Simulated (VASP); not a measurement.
# Lattice of Sr3Ru2O7 across functionals and dispersion corrections

How close do the usual functionals, with and without dispersion, come to the cell of Sr3Ru2O7? The levels: LDA, PBEsol, r2SCAN, r2SCAN + rVV10, PBEsol + D3(BJ), optB86b-vdW, BLYP + D3(BJ) and AM05. The start is a cell from a database of measured crystal structures.

Calculated with VASP 6.6.1; LDA, no spin polarisation; plane waves and PAW (Sr_sv, Ru_pv, O), in the first sound run; inputs show where later runs differ.

**Measured values to reproduce.**

For Sr3Ru2O7, n=2 Ruddlesden-Popper, tetragonal description (image-furnace grown single crystal, 4 K), “Temperature dependent bilayer ferromagnetism in Sr3Ru2O7” (2006, arxiv:cond-mat/0601134) gives, by neutron diffraction: lattice constant a (a = b, tetragonal I4/mmm cell) 3.87 ± 0.01 Å [Averaged tetragonal I4/mmm description that ignores the RuO6 octahedral rotation …]; lattice constant c (c, tetragonal I4/mmm cell) 20.77 ± 0.05 Å [Averaged tetragonal I4/mmm description that ignores the RuO6 octahedral rotation …].

## 1. Set-up

Before any relaxation, the start is as follows. Symmetry: I4/mmm, No. 139, tetragonal system. Conventional cell: a = 3.890 Å, b = 3.890 Å, c = 20.552 Å, α = 90.00°, β = 90.00°, γ = 90.00°. Nearest to Sr lie 12 O at 2.75 to 2.77 Å. Sr has 9 O at 2.45 to 2.76 Å nearest. Nearest to Ru lie 6 O at 1.95 to 2.01 Å. Nearest to O lie 2 Ru at 2.00 Å and 4 Sr at 2.75 Å. Nearest to O lie 1 Ru at 2.01 Å and 5 Sr at 2.45 to 2.76 Å. O has 2 Ru at 1.95 Å and 4 Sr at 2.68 to 2.77 Å nearest. Farther neighbours and most contacts between anions are not listed.

## 2. Relaxation with LDA

The start need not lie at this functional's minimum. ISIF = 3 frees volume, shape and positions, and EDIFFG sets the threshold on forces and stress at which the search stops. LDA, the lowest rung, knows the local density alone.

Contents of INCAR:

```
SYSTEM = Sr3Ru2O7
PREC = Accurate
ENCUT = 560
EDIFF = 1E-06
NELM = 100
ISMEAR = -1
SIGMA = 0.05
LREAL = .FALSE.
ALGO = Normal
GGA = CA
NBANDS = 62
LASPH = .TRUE.
LORBIT = 11
LWAVE = .FALSE.
LCHARG = .FALSE.
KPAR = 8
IBRION = 2
NSW = 60
ISIF = 3
EDIFFG = -0.01
```

Contents of POSCAR:

```
Sr3Ru2O7
1.0
    0.0000000000     -3.8903000000      0.0000000000
   -3.8903000000      0.0000000000      0.0000000000
    1.9451500000     -1.9451500000    -10.2759950000
Sr Ru O
3 2 7
Direct
    0.5000000000      0.5000000000      0.0000000000
    0.3144000000      0.6856000000      0.3712000000
    0.6856000000      0.3144000000      0.6288000000
    0.0972000000      0.9028000000      0.8056000000
    0.9028000000      0.0972000000      0.1944000000
    0.0000000000      0.0000000000      0.0000000000
    0.1952000000      0.8048000000      0.6096000000
    0.8048000000      0.1952000000      0.3904000000
    0.5961000000      0.9039000000      0.8078000000
    0.0961000000      0.4039000000      0.8078000000
    0.4039000000      0.0961000000      0.1922000000
    0.9039000000      0.5961000000      0.1922000000
```

Contents of KPOINTS:

```
Automatic mesh
0
Gamma
5 5 5
0 0 0
```

Potentials, in the order of the species: Sr_sv, Ru_pv and O (PBE family, release 64).

On the command line:

```sh
$ mpirun -np 8 vasp_std
```

The program printed:

```text
[banner, memory and clock lines left out]
running    8 mpi-ranks, on    1 nodes
 distrk:  each k-point on    1 cores,    8 groups
 distr:  one band on    1 cores,    1 groups

 POSCAR found type information on POSCAR SrRuO
 POSCAR found :  3 types and      12 ions
|                                                                             |
|           W    W    AA    RRRRR   N    N  II  N    N   GGGG   !!!           |
|           W    W   A  A   R    R  NN   N  II  NN   N  G    G  !!!           |
|           W    W  A    A  R    R  N N  N  II  N N  N  G       !!!           |
|           W WW W  AAAAAA  RRRRR   N  N N  II  N  N N  G  GGG   !            |
|           WW  WW  A    A  R   R   N   NN  II  N   NN  G    G                |
|           W    W  A    A  R    R  N    N  II  N    N   GGGG   !!!           |
|                                                                             |
|     For optimal performance we recommend to set                             |
|       NCORE = 2 up to number-of-cores-per-socket                            |
|     NCORE specifies how many cores store one orbital (NPAR=cpu/NCORE).      |
|     This setting can greatly improve the performance of VASP for DFT.       |
|     The default, NCORE=1 might be grossly inefficient on modern             |
|     multi-core architectures or massively parallel machines. Do your        |
|     Unfortunately you need to use the default for GW and RPA                |
|     calculations (for HF NCORE is supported but not extensively tested      |
|     yet).                                                                   |
|                                                                             |

|                                                                             |
|               ----> ADVICE to this user running VASP <----                  |
|                                                                             |
|     You enforced a specific xc type in the INCAR file but a different       |
|     [... a line on the potential file left out ...]
|     I HOPE YOU KNOW WHAT YOU ARE DOING!                                     |
|                                                                             |

 LDA part: xc-table for (Slater(with rela. corr.)+CA(PZ))
 , standard interpolation
 POSCAR, INCAR and KPOINTS ok, starting setup
 FFT: planning ... GRIDC
 FFT: planning ... GRID_SOFT
 FFT: planning ... GRID
 WAVECAR not read
 entering main loop
       N       E                     dE             d eps       ncg     rms          rms(c)
DAV:   1     0.893046386212E+03    0.89305E+03   -0.58770E+04  2232   0.172E+03
DAV:   2    -0.359214105569E+02   -0.92897E+03   -0.89528E+03  2476   0.437E+02
DAV:   3    -0.107024689969E+03   -0.71103E+02   -0.70378E+02  3212   0.113E+02
DAV:   4    -0.108893697866E+03   -0.18690E+01   -0.18631E+01  3120   0.160E+01
DAV:   5    -0.108951577919E+03   -0.57880E-01   -0.57842E-01  3168   0.224E+00    0.602E+01
DAV:   6    -0.944780417435E+02    0.14474E+02   -0.97053E+01  2406   0.479E+01    0.299E+01
DAV:   7    -0.934620686910E+02    0.10160E+01   -0.24353E+01  2516   0.302E+01    0.230E+01
DAV:   8    -0.926779796902E+02    0.78409E+00   -0.41743E+00  2470   0.131E+01    0.470E+00
DAV:   9    -0.926129042711E+02    0.65075E-01   -0.57738E-01  2706   0.385E+00    0.852E-01
DAV:  10    -0.926159671723E+02   -0.30629E-02   -0.46408E-02  3266   0.765E-01    0.603E-01
DAV:  11    -0.926156665452E+02    0.30063E-03   -0.71082E-03  3032   0.441E-01    0.260E-01
DAV:  12    -0.926153567393E+02    0.30981E-03   -0.15183E-03  2700   0.252E-01    0.604E-02
DAV:  13    -0.926153553180E+02    0.14213E-05   -0.20037E-04  3032   0.621E-02    0.395E-02
DAV:  14    -0.926153521304E+02    0.31877E-05   -0.52107E-05  3090   0.322E-02    0.193E-02
DAV:  15    -0.926153509094E+02    0.12209E-05   -0.10991E-05  2584   0.158E-02    0.671E-03
DAV:  16    -0.926153505659E+02    0.34357E-06   -0.13223E-06  1484   0.591E-03
   1 F= -.92615351E+02 E0= -.92560610E+02  d E =-.926154E+02
 curvature:   0.00 expect dE= 0.000E+00 dE for cont linesearch  0.000E+00
 trial: gam= 0.00000 g(F)=  0.127E-01 g(S)=  0.552E+00 ort = 0.000E+00 (trialstep = 0.100E+01)
 search vector abs. value=  0.565E+00
 bond charge predicted
       N       E                     dE             d eps       ncg     rms          rms(c)
DAV:   1    -0.982569404466E+02   -0.56416E+01   -0.13682E+02  2476   0.666E+01    0.271E+01
DAV:   2    -0.931521243244E+02    0.51048E+01   -0.16158E+01  2424   0.222E+01    0.565E+00
DAV:   3    -0.926857895363E+02    0.46633E+00   -0.18715E+00  2886   0.593E+00    0.314E+00
DAV:   4    -0.926178272889E+02    0.67962E-01   -0.26654E-01  3094   0.298E+00    0.183E+00
DAV:   5    -0.926196686289E+02   -0.18413E-02   -0.63737E-02  3690   0.104E+00    0.160E+00
DAV:   6    -0.926295978953E+02   -0.99293E-02   -0.23149E-02  3430   0.608E-01    0.656E-01
DAV:   7    -0.926319018333E+02   -0.23039E-02   -0.98425E-03  3518   0.402E-01    0.864E-02
DAV:   8    -0.926319953531E+02   -0.93520E-04   -0.14366E-03  3104   0.147E-01    0.998E-02
DAV:   9    -0.926320255413E+02   -0.30188E-04   -0.17656E-04  3448   0.455E-02    0.429E-02
DAV:  10    -0.926320226595E+02    0.28818E-05   -0.15127E-05  2940   0.192E-02    0.946E-03
DAV:  11    -0.926320223589E+02    0.30065E-06   -0.24832E-06  2242   0.739E-03
   2 F= -.92632022E+02 E0= -.92584558E+02  d E =-.166718E-01
[... from here on, the cycles between the ionic steps are left out ...]
   3 F= -.92769552E+02 E0= -.92720261E+02  d E =-.154202E+00
   4 F= -.92786282E+02 E0= -.92736170E+02  d E =-.167300E-01
   5 F= -.92786492E+02 E0= -.92736180E+02  d E =-.169397E-01
   6 F= -.92791449E+02 E0= -.92740925E+02  d E =-.495710E-02
   7 F= -.92792325E+02 E0= -.92741676E+02  d E =-.583305E-02
   8 F= -.92795602E+02 E0= -.92745210E+02  d E =-.327666E-02
   9 F= -.92796595E+02 E0= -.92746575E+02  d E =-.426945E-02
  10 F= -.92796748E+02 E0= -.92746645E+02  d E =-.442263E-02
  11 F= -.92797182E+02 E0= -.92747080E+02  d E =-.434701E-03
  12 F= -.92797237E+02 E0= -.92747132E+02  d E =-.489736E-03
 curvature:  -0.62 expect dE=-0.284E-03 dE for cont linesearch -0.138E-06
 trial: gam= 0.46698 g(F)=  0.338E-03 g(S)=  0.118E-03 ort = 0.154E-04 (trialstep = 0.775E+00)
 search vector abs. value=  0.703E-03
 bond charge predicted
       N       E                     dE             d eps       ncg     rms          rms(c)
DAV:   1    -0.927974056120E+02   -0.16753E-03   -0.11167E-01  2244   0.177E+00    0.228E-01
DAV:   2    -0.927974776640E+02   -0.72052E-04   -0.35853E-03  2406   0.288E-01    0.105E-01
DAV:   3    -0.927974265377E+02    0.51126E-04   -0.12043E-04  2944   0.543E-02    0.534E-02
DAV:   4    -0.927974146708E+02    0.11867E-04   -0.54489E-05  2894   0.400E-02    0.197E-02
DAV:   5    -0.927974140834E+02    0.58734E-06   -0.10155E-05  2722   0.179E-02    0.107E-02
DAV:   6    -0.927974139833E+02    0.10012E-06   -0.10874E-06  1416   0.605E-03
  13 F= -.92797414E+02 E0= -.92747356E+02  d E =-.176554E-03
 trial-energy change:   -0.000177  1 .order   -0.000178   -0.000360    0.000004
 step:   0.7676(harm=  0.7676)  dis= 0.00204  next Energy=   -92.797415 (dE=-0.178E-03)
 reached required accuracy - stopping structural energy minimisation
```

It took 7.6 min on 8 MPI ranks of AMD EPYC 7R43, shared host; peak memory 2.8 GiB.

Lines that name or quote the potential files are left out of all logs, and their timing lines are given in words.

From OUTCAR (step 2):

```text
ion  position               nearest neighbor table
   1  0.500  0.500  0.000-   6 2.75   6 2.75   6 2.75   6 2.75  10 2.77  11 2.77  12 2.77  11 2.77
                             9 2.77  10 2.77  12 2.77   9 2.77   4 3.40   4 3.40   5 3.40   5 3.40
   2  0.314  0.686  0.371-   7 2.45  12 2.68  11 2.68  12 2.68  11 2.68   8 2.76   8 2.76   8 2.76
                             8 2.76   5 3.30   5 3.30   5 3.30   5 3.30   1 3.81   3 3.82   3 3.82
   3  0.686  0.314  0.629-   8 2.45   9 2.68   9 2.68  10 2.68  10 2.68   7 2.76   7 2.76   7 2.76
                             7 2.76   4 3.30   4 3.30   4 3.30   4 3.30   1 3.81   2 3.82   2 3.82
   4  0.097  0.903  0.806-  10 1.95   9 1.95  10 1.95   9 1.95   6 2.00   7 2.01   3 3.30   3 3.30
                             3 3.30   3 3.30   1 3.40   1 3.40   1 3.40   1 3.40
   5  0.903  0.097  0.194-  11 1.95  11 1.95  12 1.95  12 1.95   6 2.00   8 2.01   2 3.30   2 3.30
                             2 3.30   2 3.30   1 3.40   1 3.40   1 3.40   1 3.40
   6  0.000  0.000  0.000-   4 2.00   5 2.00   1 2.75   1 2.75   1 2.75   1 2.75
   7  0.195  0.805  0.610-   4 2.01   2 2.45   3 2.76   3 2.76   3 2.76   3 2.76
   8  0.805  0.195  0.390-   5 2.01   3 2.45   2 2.76   2 2.76   2 2.76   2 2.76
   9  0.596  0.904  0.808-   4 1.95   4 1.95   3 2.68   3 2.68   1 2.77   1 2.77
  10  0.096  0.404  0.808-   4 1.95   4 1.95   3 2.68   3 2.68   1 2.77   1 2.77
  11  0.404  0.096  0.192-   5 1.95   5 1.95   2 2.68   2 2.68   1 2.77   1 2.77
  12  0.904  0.596  0.192-   5 1.95   5 1.95   2 2.68   2 2.68   1 2.77   1 2.77

  LATTYP: Found a body centered tetragonal cell.
 ALAT       =     3.8903000000
 C/A-ratio  =     5.2828804976

 Subroutine GETGRP returns: Found 16 space group operations
 (whereof 16 operations were pure point group operations)

The static configuration has the point symmetry D_4h.

 Found     18 irreducible k-points:

   k-points           NKPTS =     18   k-points in BZ     NKDIM =     18   number of bands    NBANDS=     62

   dimension x,y,z NGX =    30 NGY =   30 NGZ =   84
   dimension x,y,z NGXF=    60 NGYF=   60 NGZF=  168

   ENCUT  =  560.0 eV  41.16 Ry    6.42 a.u.   7.51  7.51 20.53*2*pi/ulx,y,z

   NELECT =     100.0000    total number of electrons

 k-points in reciprocal lattice and weights: Automatic mesh
   0.00000000  0.00000000  0.00000000       0.008
   0.20000000  0.00000000  0.00000000       0.064
   0.40000000  0.00000000  0.00000000       0.064
   0.20000000  0.20000000  0.00000000       0.032
   0.40000000  0.20000000  0.00000000       0.128
  -0.40000000  0.20000000 -0.00000000       0.128
  -0.20000000  0.20000000 -0.00000000       0.064
   0.40000000  0.40000000  0.00000000       0.032
  -0.40000000  0.40000000 -0.00000000       0.064
[...]
0.00000000  0.00000000  0.40000000       0.016
  -0.20000000  0.00000000  0.40000000       0.032

 average (electrostatic) potential at core
       1 -34.2047       2 -33.7854       3 -33.7854       4 -75.3271       5 -75.3271
       6 -69.0379       7 -68.8496       8 -68.8496       9 -70.1865      10 -70.1865
      11 -70.1865      12 -70.1865

 E-fermi :   5.7158

 k-point     1 :       0.0000    0.0000    0.0000
  band No.  band energies     occupation
    ...
     48       3.2468      2.00000
     49       4.0619      2.00000
     50       4.0619      2.00000
     51       5.3111      1.99939
     52       5.3111      1.99939
     53       6.0020      0.00652
     54       6.0095      0.00562
     55       6.6677      0.00000
     56       8.4293      0.00000
     57       8.5722      0.00000
    ...

 k-point     2 :       0.2000    0.0000    0.0000
  band No.  band energies     occupation
    ...
     48       4.1881      2.00000
     49       4.2237      2.00000
     50       4.4978      2.00000
     51       5.2382      1.99986
     52       5.2577      1.99979
     53       6.5328      0.00000
     54       6.9731      0.00000
     55       7.7929      0.00000
     56       9.1701      0.00000
     57       9.2115      0.00000
    ...

 k-point     3 :       0.4000    0.0000    0.0000
  band No.  band energies     occupation
    ...
     47       4.1470      2.00000
     48       5.1346      1.99998
     49       5.5712      1.89503
     50       5.6011      1.81702
     51       5.6814      1.33183
     52       5.8071      0.27768
     53       6.6404      0.00000
     54       7.3333      0.00000
     55       9.3302      0.00000
     56      10.2956      0.00000
    ...

  Total       -0.0008032     -0.0008032     -0.0152445      0.0000000      0.0000000      0.0000000
  in kB       -0.0086250     -0.0086250     -0.1637098      0.0000000      0.0000000      0.0000000
  external PRESSURE =      -0.0603199 kB  Pullay stress =       0.0000000 kB

  energy-cutoff  :      560.00
  volume of cell :      149.19
      direct lattice vectors                 reciprocal lattice vectors
     0.000000000 -3.819026012 -0.000000000     0.000000000 -0.261846868  0.048879413
    -3.819026012  0.000000000  0.000000000    -0.261846868  0.000000000 -0.048879413
     1.909513006 -1.909513006-10.229255334    -0.000000000  0.000000000 -0.097758827

 POSITION                                       TOTAL-FORCE (eV/Angst)
 -----------------------------------------------------------------------------------
     -1.90951     -1.90951     -0.00000        -0.000000      0.000000     -0.000000
     -1.90951     -1.90951     -3.80627         0.000000     -0.000000     -0.008261
      0.00000     -3.81903     -6.42299        -0.000000      0.000000      0.008261
     -1.90951     -1.90951     -8.20712        -0.000000      0.000000     -0.004470
      0.00000     -3.81903     -2.02213         0.000000     -0.000000      0.004470
      0.00000     -0.00000     -0.00000        -0.000000      0.000000     -0.000000
     -1.90951     -1.90951     -6.19942         0.000000     -0.000000     -0.000678
      0.00000     -3.81903     -4.02984        -0.000000      0.000000      0.000678
     -1.90951     -3.81903     -8.22805         0.000000     -0.000000      0.002599
      0.00000     -1.90951     -8.22805         0.000000     -0.000000      0.002599
      0.00000     -1.90951     -2.00121        -0.000000      0.000000     -0.002599
     -1.90951     -3.81903     -2.00121        -0.000000     -0.000000     -0.002599
 -----------------------------------------------------------------------------------
    total drift:                               -0.000000      0.000000      0.000000

  FREE ENERGIE OF THE ION-ELECTRON SYSTEM (eV)
  ---------------------------------------------------
  free  energy   TOTEN  =       -92.7974139833 eV

  energy  without entropy=      -92.6972981692  energy(sigma->0) =      -92.74735608

 reached required accuracy - stopping structural energy minimisation

 total charge
# of ion       s       p       d       tot
------------------------------------------
    1        1.995   5.729   0.219   7.944
    2        2.003   5.748   0.262   8.013
    3        2.003   5.748   0.262   8.013
    4        0.360   6.424   5.852  12.636
    5        0.360   6.424   5.852  12.636
    6        1.533   3.460   0.000   4.993
    7        1.540   3.409   0.000   4.950
    8        1.540   3.409   0.000   4.950
    9        1.541   3.485   0.000   5.026
   10        1.541   3.485   0.000   5.026
   11        1.541   3.485   0.000   5.026
   12        1.541   3.485   0.000   5.026
--------------------------------------------------
tot         17.498  54.293  12.447  84.239

[... 3 further parts left out ...]
```

This run has no spin polarisation, although Ru can carry a moment. The PAW data sets were made with PBE, though LDA sets exist; this is a small mismatch. The run keeps the 16 symmetry operations of its start, so it cannot find a distortion of lower symmetry.

The steps of the relaxation:

```csv
step,energy less that of the first step (eV),largest force (eV/Å),pressure (GPa),volume (Å³)
1,0.0000,0.2415,-6.70,155.52
2,-0.0167,0.6308,8.32,143.63
3,-0.1542,0.3982,0.40,149.20
4,-0.1709,0.1768,0.10,149.26
5,-0.1711,0.1768,0.07,149.27
6,-0.1761,0.1140,-0.17,149.40
7,-0.1770,0.1680,-0.33,149.48
8,-0.1803,0.0959,-0.08,149.24
9,-0.1812,0.0481,0.26,148.90
10,-0.1814,0.0354,0.17,148.98
11,-0.1818,0.0417,-0.01,149.15
12,-0.1819,0.0482,-0.10,149.24
13,-0.1821,0.0083,-0.01,149.19
```

```csv
"conventional cell, symmetrised",before,after,change
a (Å),3.890,3.819,-1.8 %
b (Å),3.890,3.819,-1.8 %
c (Å),20.552,20.459,-0.5 %
volume (Å³/atom),12.96,12.43,-4.1 %
```

The atoms that moved most (Å, as changes of fractional coordinates times the final cell):

```csv
atom,dx,dy,dz,length
O8,0.000,0.000,-0.036,0.036
O7,0.000,0.000,0.036,0.036
O10,0.000,0.000,0.035,0.035
O9,0.000,0.000,0.035,0.035
O12,0.000,0.000,-0.035,0.035
O11,0.000,0.000,-0.035,0.035
Ru5,0.000,0.000,-0.034,0.034
Ru4,0.000,0.000,0.034,0.034
```

Final coordinates:

```xyz
12
Lattice="0.0000 -3.8190 0.0000 -3.8190 0.0000 0.0000 1.9095 -1.9095 -10.2293" Properties=species:S:1:pos:R:3 pbc="T T T"
Sr   -1.9095   -1.9095    0.0000
Sr   -1.9095   -1.9095   -3.8063
Sr    0.0000   -3.8190   -6.4230
Ru   -1.9095   -1.9095   -8.2071
Ru    0.0000   -3.8190   -2.0221
O     0.0000    0.0000    0.0000
O    -1.9095   -1.9095   -6.1994
O     0.0000   -3.8190   -4.0298
O    -1.9095   -3.8190   -8.2280
O     0.0000   -1.9095   -8.2280
O     0.0000   -1.9095   -2.0012
O    -1.9095   -3.8190   -2.0012
```

This step gave:

| Property | Result |
| --- | --- |
| electrons | 100 |
| bands | 62 |
| irreducible k points | 18 |
| symmetry operations | 16 |
| free energy (TOTEN) | -92.7974 eV |
| energy at zero smearing | -92.7474 eV |
| Fermi energy | 5.716 eV |
| pressure | -0.006032 GPa |
| metallic | yes |
| SCF cycles over all ionic steps | 103 |

It ends with a largest force of 0.008 eV/Å and a pressure of -0.01 GPa. The volume lies -4.1 % from that of the database's start, which holds the thermal and zero-point expansion of its experiment. LDA is known to overbind. The conventional cell has a = 3.819 and c = 20.459 Å.

(Part 1 of 4 ends here.)

[Lines on the potential files, build, host, timing and source positions are cut from VASP's logs without a mark.]

[Logs are printed without paths, hosts, clocks, repeated set-up lines and the standing remarks that a program may print on its own settings, such as how far it seeks lower states.]

[Hosts, paths, dates, database ids (printed as entryN), source tags and the programs' standing remarks are cut or masked in the printed files.]

[A measured line is paired with the nearest computed mode of its activity, which favours agreement.]

[In band tables of VASP the shares of atoms and orbitals are scaled to a sum of 1 inside the atoms' spheres.]
